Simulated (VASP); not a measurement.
Something may be wrong with this VASP 6.6.1 calculation of LaTe.

INCAR

```
PREC = Accurate
ENCUT = 520
EDIFF = 1E-6
ISMEAR = -5
SIGMA = 0.05
LREAL = False
LASPH = True
NELM = 87
ALGO = Fast
ISIF = 2
LWAVE = False
LCHARG = True
MAGMOM = 0 0 0 0 0 0
LORBIT = 11
LSORBIT = True
GGA_COMPAT = False
LMAXMIX = 6
GGA = RE
IVDW = 99
LVHAR = True
```

Contents of KPOINTS:

```
Automatic mesh
0
Gamma
  5 5 5
```

The input POSCAR:

```
LaTe
1.0
    0.0000000000      3.2180000000      3.2180000000
    3.2180000000      0.0000000000      3.2180000000
    3.2180000000      3.2180000000      0.0000000000
La Te
1 1
Direct
    0.0000000000      0.0000000000      0.0000000000
    0.5000000000      0.5000000000      0.5000000000
```

Potentials or basis: VASP PAW PBE potentials, release 64 (La, Te).

The run is started by

```console
$ cat potpaw_PBE.64/La/POTCAR potpaw_PBE.64/Te/POTCAR > POTCAR
$ mpirun -np 1 vasp_ncl > vasp.out
```

OUTCAR:

```text
PREC = Accurate
   ENCUT = 520
   EDIFF = 1E-6
   ISMEAR = -5
   LREAL = False
   LASPH = True
   NELM = 87
   ISIF = 2
   LORBIT = 11
   LSORBIT = True
   GGA = RE
   IVDW = 99

 ion  position               nearest neighbor table
   1  0.000  0.000  0.000-   2 3.22   2 3.22   2 3.22   2 3.22   2 3.22   2 3.22
   2  0.500  0.500  0.500-   1 3.22   1 3.22   1 3.22   1 3.22   1 3.22   1 3.22

  LATTYP: Found a face centered cubic cell.
[... 267 lines left out ...]
     0.0000000     0.0000000     0.0000000     0.0000000     0.0000000     0.0000000     0.0000000
     0.0000000     0.0000000     0.0000000     0.0000000     0.0000000     0.0000000     0.0000000
     0.0000000     0.0000000     0.0000000     0.0000000     0.0000000     0.0000000     0.0000000
     0.0000000     0.0000000     0.0000000     0.0000000     0.0000000     0.0000000     0.0000000
     0.0000000     0.0000000     0.0000000     0.0000000     0.0000000     0.0000000     0.0000000
     0.0000000     0.0000000     0.0000000     0.0000000     0.0000000     0.0000000     0.0000000

 total charge

# of ion       s       p       d       f       tot
--------------------------------------------------
    1        1.998   5.647   0.723   0.167   8.536
    2        1.340   2.128   0.036   0.000   3.504
--------------------------------------------------
tot          3.338   7.776   0.759   0.167  12.040

 magnetization (x)

# of ion       s       p       d       f       tot
--------------------------------------------------
    1       -0.000   0.000   0.000   0.000   0.000
    2       -0.000   0.000   0.000   0.000  -0.000
--------------------------------------------------
tot         -0.000   0.000   0.000   0.000   0.000

 magnetization (y)

# of ion       s       p       d       f       tot
--------------------------------------------------
    1        0.000   0.000   0.000   0.000   0.000
    2       -0.000   0.000   0.000   0.000   0.000
--------------------------------------------------
tot         -0.000   0.000   0.000   0.000   0.000

 magnetization (z)

# of ion       s       p       d       f       tot
--------------------------------------------------
    1        0.000   0.000   0.000   0.000   0.000
    2        0.000   0.000   0.000   0.000   0.000
--------------------------------------------------
tot          0.000   0.000   0.000   0.000   0.000
```

On the terminal:

```text
POSCAR found type information on POSCAR LaTe
[... 31 lines left out ...]
 -----------------------------------------------------------------------------
```

Problem. What happened, and what is wrong with the input?

Solution. The run converged. The input holds a flaw that was put in on purpose: unknown dispersion method (IVDW = 99). The program doesn't stop on it, so the numbers can't be trusted though the run ends normally.

Time and hardware: the VASP run behind this (2 atoms in its input) took 2.2 min (wall time) on one MPI rank of AMD EPYC 9R45 (Zen 5). The host was shared with other jobs, which can slow a run.
